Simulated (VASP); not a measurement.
# Ta2O5 (C2) in VASP: further runs, part 2 of 2

VASP 6.6.1. The steps go on from the part before.

**3. Single point, r2SCAN (atoms displaced along a vibrational mode)**

POSCAR

```
Ta2O5
1.0
    3.0140615553     -2.5646497160      0.0080547645
    3.0140615553      2.5646497160      0.0080547645
   -2.7406136253      0.0000000000      5.0749196123
Ta O
2 5
Direct
    0.2277754288      0.1518345235      0.2920683683
    0.8481654765      0.7722245712      0.7079316317
    0.6322912909      0.2147799824      0.6466619945
    0.2319530379      0.1205661553      0.9591714990
    0.2793381937      0.7206618063      0.5000000000
    0.8794338447      0.7680469621      0.0408285010
    0.7852200176      0.3677087091      0.3533380055
```

INCAR.step1

```
  PREC = Accurate
  ENCUT = 520
  ISMEAR = 0
  SIGMA = 0.05
  LREAL = False
  LASPH = True
  NELM = 80
  NBANDS = 35
  GGA = PE
  ALGO = Normal
  EDIFF = 1E-4
  LWAVE = True
  LCHARG = False
```

INCAR.step2

```
  PREC = Accurate
  ENCUT = 520
  EDIFF = 1E-6
  ISMEAR = 0
  SIGMA = 0.05
  LREAL = False
  LASPH = True
  NELM = 80
  ALGO = Normal
  ISIF = 2
  LWAVE = False
  LCHARG = False
  METAGGA = R2SCAN
  LMIXTAU = True
  NBANDS = 35
  ISTART = 1
```

KPOINTS

```
regular mesh
0
Gamma
  6 6 6
```

Potentials or basis: VASP PAW PBE potentials, release 64 (Ta_pv, O).

The run is started by

```sh
$ cat potpaw_PBE.64/Ta_pv/POTCAR potpaw_PBE.64/O/POTCAR > POTCAR
$ cp INCAR.step1 INCAR
$ mpirun -np 1 vasp_std > vasp.out
$ cp INCAR.step2 INCAR
$ mpirun -np 1 vasp_std > vasp.out
```

It took 6.8 min on 1 thread of Intel Xeon Platinum 8559C (Emerald Rapids), shared host; peak memory 0.3 GiB.

The run converged. Its results:

```
Free energy            : -145.7021 eV
Pressure               : 2.3 GPa
Largest force          : 0.520 eV/Å
Band gap on the k mesh : 2.84 eV (least direct gap 3.36 eV)
```

Forces on the atoms (eV/Å):
```
Ta   0.037 -0.025  0.518
Ta  -0.037 -0.025 -0.518
O    0.080  0.104  0.058
O    0.157 -0.126 -0.104
O    0.000  0.092  0.000
O   -0.157 -0.126  0.104
O   -0.080  0.104 -0.058
```

Stress tensor (GPa, compression positive):
```
1.48 0.00 0.19
0.00 1.72 0.00
0.19 0.00 3.63
```

Levels at points of the mesh, in eV from the valence-band top:
| k point | band 23 | band 24 | band 25 | band 26 | band 27 | band 28 | band 29 | band 30 |
| --- | --- | --- | --- | --- | --- | --- | --- | --- |
| (0.00, 0.00, 0.00) | -1.84 | -1.50 | -1.11 | 0.00 | 3.90 | 4.25 | 4.63 | 4.82 |
| (0.50, 0.00, 0.00) | -1.63 | -0.96 | -0.81 | -0.65 | 2.84 | 4.20 | 4.64 | 5.10 |
| (0.50, 0.50, 0.00) | -1.44 | -1.17 | -0.39 | -0.25 | 3.39 | 3.43 | 4.26 | 5.23 |
| (0.00, 0.00, 0.50) | -1.85 | -1.10 | -0.88 | -0.86 | 4.45 | 4.48 | 4.54 | 5.16 |
| (0.50, 0.00, 0.50) | -1.66 | -1.33 | -1.07 | -0.62 | 3.72 | 4.17 | 4.61 | 5.14 |
| (0.50, 0.50, 0.50) | -1.82 | -1.10 | -0.54 | -0.19 | 3.35 | 3.72 | 4.04 | 4.77 |

Caveat: the cell differs from its parent crystal (atoms displaced along a vibrational mode); the PAW data sets were made with another functional, which shifts forces and pressure a little; spin-orbit coupling is left out, which moves the levels of the heavy elements. A k mesh can miss the band edges.

**4. Single point, r2SCAN (atoms displaced along a vibrational mode)**

POSCAR

```
Ta2O5
1.0
    3.0140615553     -2.5646497160      0.0080547645
    3.0140615553      2.5646497160      0.0080547645
   -2.7406136253      0.0000000000      5.0749196123
Ta O
2 5
Direct
    0.2301975748      0.1572341521      0.2997507562
    0.8427658479      0.7698024252      0.7002492438
    0.6358667325      0.2238587361      0.6518764236
    0.2520982748      0.0902275761      0.9613333597
    0.2680328667      0.7319671333      0.5000000000
    0.9097724239      0.7479017252      0.0386666403
    0.7761412639      0.3641332675      0.3481235764
```

INCAR.step1

```
PREC = Accurate
ENCUT = 520
ISMEAR = 0
SIGMA = 0.05
LREAL = F
LASPH = T
NELM = 60
NBANDS = 35
GGA = PE
ALGO = Normal
EDIFF = 1E-4
LWAVE = T
LCHARG = F
```

INCAR.step2

```
PREC = Accurate
ENCUT = 520
EDIFF = 1E-6
ISMEAR = 0
SIGMA = 0.05
LREAL = F
LASPH = T
NELM = 60
ALGO = Normal
ISIF = 2
LWAVE = F
LCHARG = F
METAGGA = R2SCAN
LMIXTAU = T
NBANDS = 35
ISTART = 1
```

KPOINTS is that of step 3.

Potentials or basis: VASP PAW PBE potentials, release 64 (Ta_pv, O).

The run is started by

```sh
$ cat potpaw_PBE.64/Ta_pv/POTCAR potpaw_PBE.64/O/POTCAR > POTCAR
$ cp INCAR.step1 INCAR
$ mpirun -np 1 vasp_std > vasp.out
$ cp INCAR.step2 INCAR
$ mpirun -np 1 vasp_std > vasp.out
```

OUTCAR:

```text
PREC = Accurate
   ENCUT = 520
   EDIFF = 1E-6
   ISMEAR = 0
   LREAL = F
   LASPH = T
   NELM = 60
   ISIF = 2
   METAGGA = R2SCAN
   ISTART = 1

 ion  position               nearest neighbor table
   1  0.230  0.157  0.300-   4 1.91   7 1.92   6 2.01   3 2.04   5 2.15   5 2.32   7 2.32   2 3.13
                             2 3.30   2 3.30   2 3.30
   2  0.843  0.770  0.700-   6 1.91   3 1.92   4 2.01   7 2.04   5 2.15   5 2.32   3 2.32   1 3.13
                             1 3.30   1 3.30   1 3.30
   3  0.636  0.224  0.652-   2 1.92   1 2.04   2 2.32
   4  0.252  0.090  0.961-   1 1.91   2 2.01
   5  0.268  0.732  0.500-   2 2.15   1 2.15   2 2.32   1 2.32
   6  0.910  0.748  0.039-   2 1.91   1 2.01
[... 1126 lines left out ...]
  Total        1.1111115     -0.0435068     -0.2278184      0.0000000      0.0000000      0.0335660
  in kB       22.6570092     -0.8871612     -4.6455144      0.0000000      0.0000000      0.6844549
  external PRESSURE =       5.7081112 kB  Pullay stress =       0.0000000 kB

 VOLUME and BASIS-vectors are now :
 -----------------------------------------------------------------------------
  energy-cutoff  :      520.00
  volume of cell :       78.57
      direct lattice vectors                 reciprocal lattice vectors
     3.014061555 -2.564649716  0.008054765     0.165650051 -0.194958398  0.089456154
     3.014061555  2.564649716  0.008054765     0.165650051  0.194958398  0.089456154
    -2.740613625  0.000000000  5.074919612    -0.000525830  0.000000000  0.196763492

 POSITION                                       TOTAL-FORCE (eV/Angst)
 -----------------------------------------------------------------------------------
      0.34624     -0.18713      1.52433        -0.067072     -0.340242     -1.269293
      2.94127     -0.18713      3.56670         0.067072     -0.340242      1.269293
      0.80472     -1.05666      3.31515        -0.031436      0.037487     -0.056543
     -1.60285     -0.41514      4.88145         0.263897      0.365744     -0.121843
      1.64375      1.18983      2.54551         0.000000     -0.125977     -0.000000
      4.89036     -0.41514      0.20958        -0.263897      0.365744      0.121843
      2.48279     -1.05666      1.77588         0.031436      0.037487      0.056543
 -----------------------------------------------------------------------------------
    total drift:                               -0.000000     -0.000603      0.000000

  FREE ENERGIE OF THE ION-ELECTRON SYSTEM (eV)
  ---------------------------------------------------
  free  energy   TOTEN  =      -145.6227316427 eV

  energy  without entropy=     -145.6227316427  energy(sigma->0) =     -145.62273164
```

Wall time 6.8 min (1 thread of Intel Xeon Platinum 8559C (Emerald Rapids), shared host); peak memory 0.3 GiB.

What came out:

```
Free energy            : -145.6227 eV
Pressure               : 0.6 GPa
Largest force          : 1.316 eV/Å
Band gap on the k mesh : 2.75 eV (least direct gap 3.04 eV)
```

Forces on the atoms (eV/Å):
```
Ta  -0.067 -0.340 -1.269
Ta   0.067 -0.340  1.269
O   -0.031  0.037 -0.057
O    0.264  0.366 -0.122
O    0.000 -0.126  0.000
O   -0.264  0.366  0.122
O    0.031  0.037  0.057
```

Stress tensor (GPa, compression positive):
```
 2.27  0.00  0.07
 0.00 -0.09  0.00
 0.07  0.00 -0.46
```

Levels at points of the mesh, in eV from the valence-band top:
```
           k point  band 22  band 23  band 24  band 25  band 26  band 27  band 28  band 29  band 30  band 31
(0.00, 0.00, 0.00)    -1.98    -1.65    -1.51    -0.82    -0.09     3.94     4.22     4.46     5.14     5.20
(0.50, 0.00, 0.00)    -2.08    -1.64    -1.12    -0.59    -0.48     2.75     4.13     4.30     5.08     5.86
(0.50, 0.50, 0.00)    -1.97    -1.51    -0.78    -0.41    -0.07     2.97     3.29     4.48     5.19     5.51
(0.00, 0.00, 0.50)    -2.14    -1.96    -1.25    -1.01    -0.41     4.32     4.44     4.58     4.91     5.47
(0.50, 0.00, 0.50)    -1.94    -1.69    -1.31    -1.16    -0.27     3.42     4.05     4.54     5.24     5.64
(0.50, 0.50, 0.50)    -1.90    -1.82    -0.78    -0.73     0.00     3.15     3.73     3.73     4.76     5.51
```

Caveat: the cell differs from its parent crystal (atoms displaced along a vibrational mode); the PAW data sets were made with another functional, which shifts forces and pressure a little; spin-orbit coupling is left out, which moves the levels of the heavy elements. A k mesh can miss the band edges.

**5. Summary**

```csv
cell,gap on the mesh (eV),pressure (GPa),largest force (eV/Å)
"as given, atomic positions A",2.85,1.2,0.71
"as given, atomic positions B",2.84,2.3,0.52
"as given, atomic positions C",2.75,0.6,1.32
```

Alike in all rows: task single point; level r2SCAN; potentials or basis VASP PAW PBE potentials, release 64 (Ta_pv, O); no spin polarisation; k mesh 6 × 6 × 6; cutoff (eV) 520; smearing gaussian 0.05 eV.

Caveats: the PAW data sets were made with another functional, which shifts forces and pressure a little; spin-orbit coupling is left out, which moves the levels of the heavy elements.

Absolute energies hang on the potentials; compare differences alone.
